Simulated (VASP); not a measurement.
Energy against volume of CeO2 (fluorite). Calculation: rev-vdW-DF2, VASP's PBE PAW potentials (set 64) (plane waves; VASP).

```csv
V (Å³/atom),E (eV/atom)
12.607,-7.06523
13.009,-7.08959
13.411,-7.09769
13.814,-7.09199
14.216,-7.07455
```

Problem. Fit a third-order Birch-Murnaghan equation of state.

Solution. 
The volume per atom is 13.44 Å³/atom. The bulk modulus is 181 GPa and the pressure derivative of the bulk modulus is 4.43. The lattice constant a comes out as 5.443 Å.

Measured: bulk modulus 220 GPa (computed value off by -17.6 %), as given by High Pressure Brillouin Spectroscopy and X-ray Diffraction of Cerium Dioxide, PMC8269805; a 5.391 Å at 0 K (computed value off by +1.0 %), as given by Stimac et al., (2024), arXiv:2411.06536 [extrapolated to 0 K]. The calculation is for a static lattice, while the measured bulk modulus holds thermal and zero-point effects, which are part of the difference.

The compound is CeO2 in the fluorite structure. It was relaxed first. The run is not spin-polarised, so no magnetic state was tried.
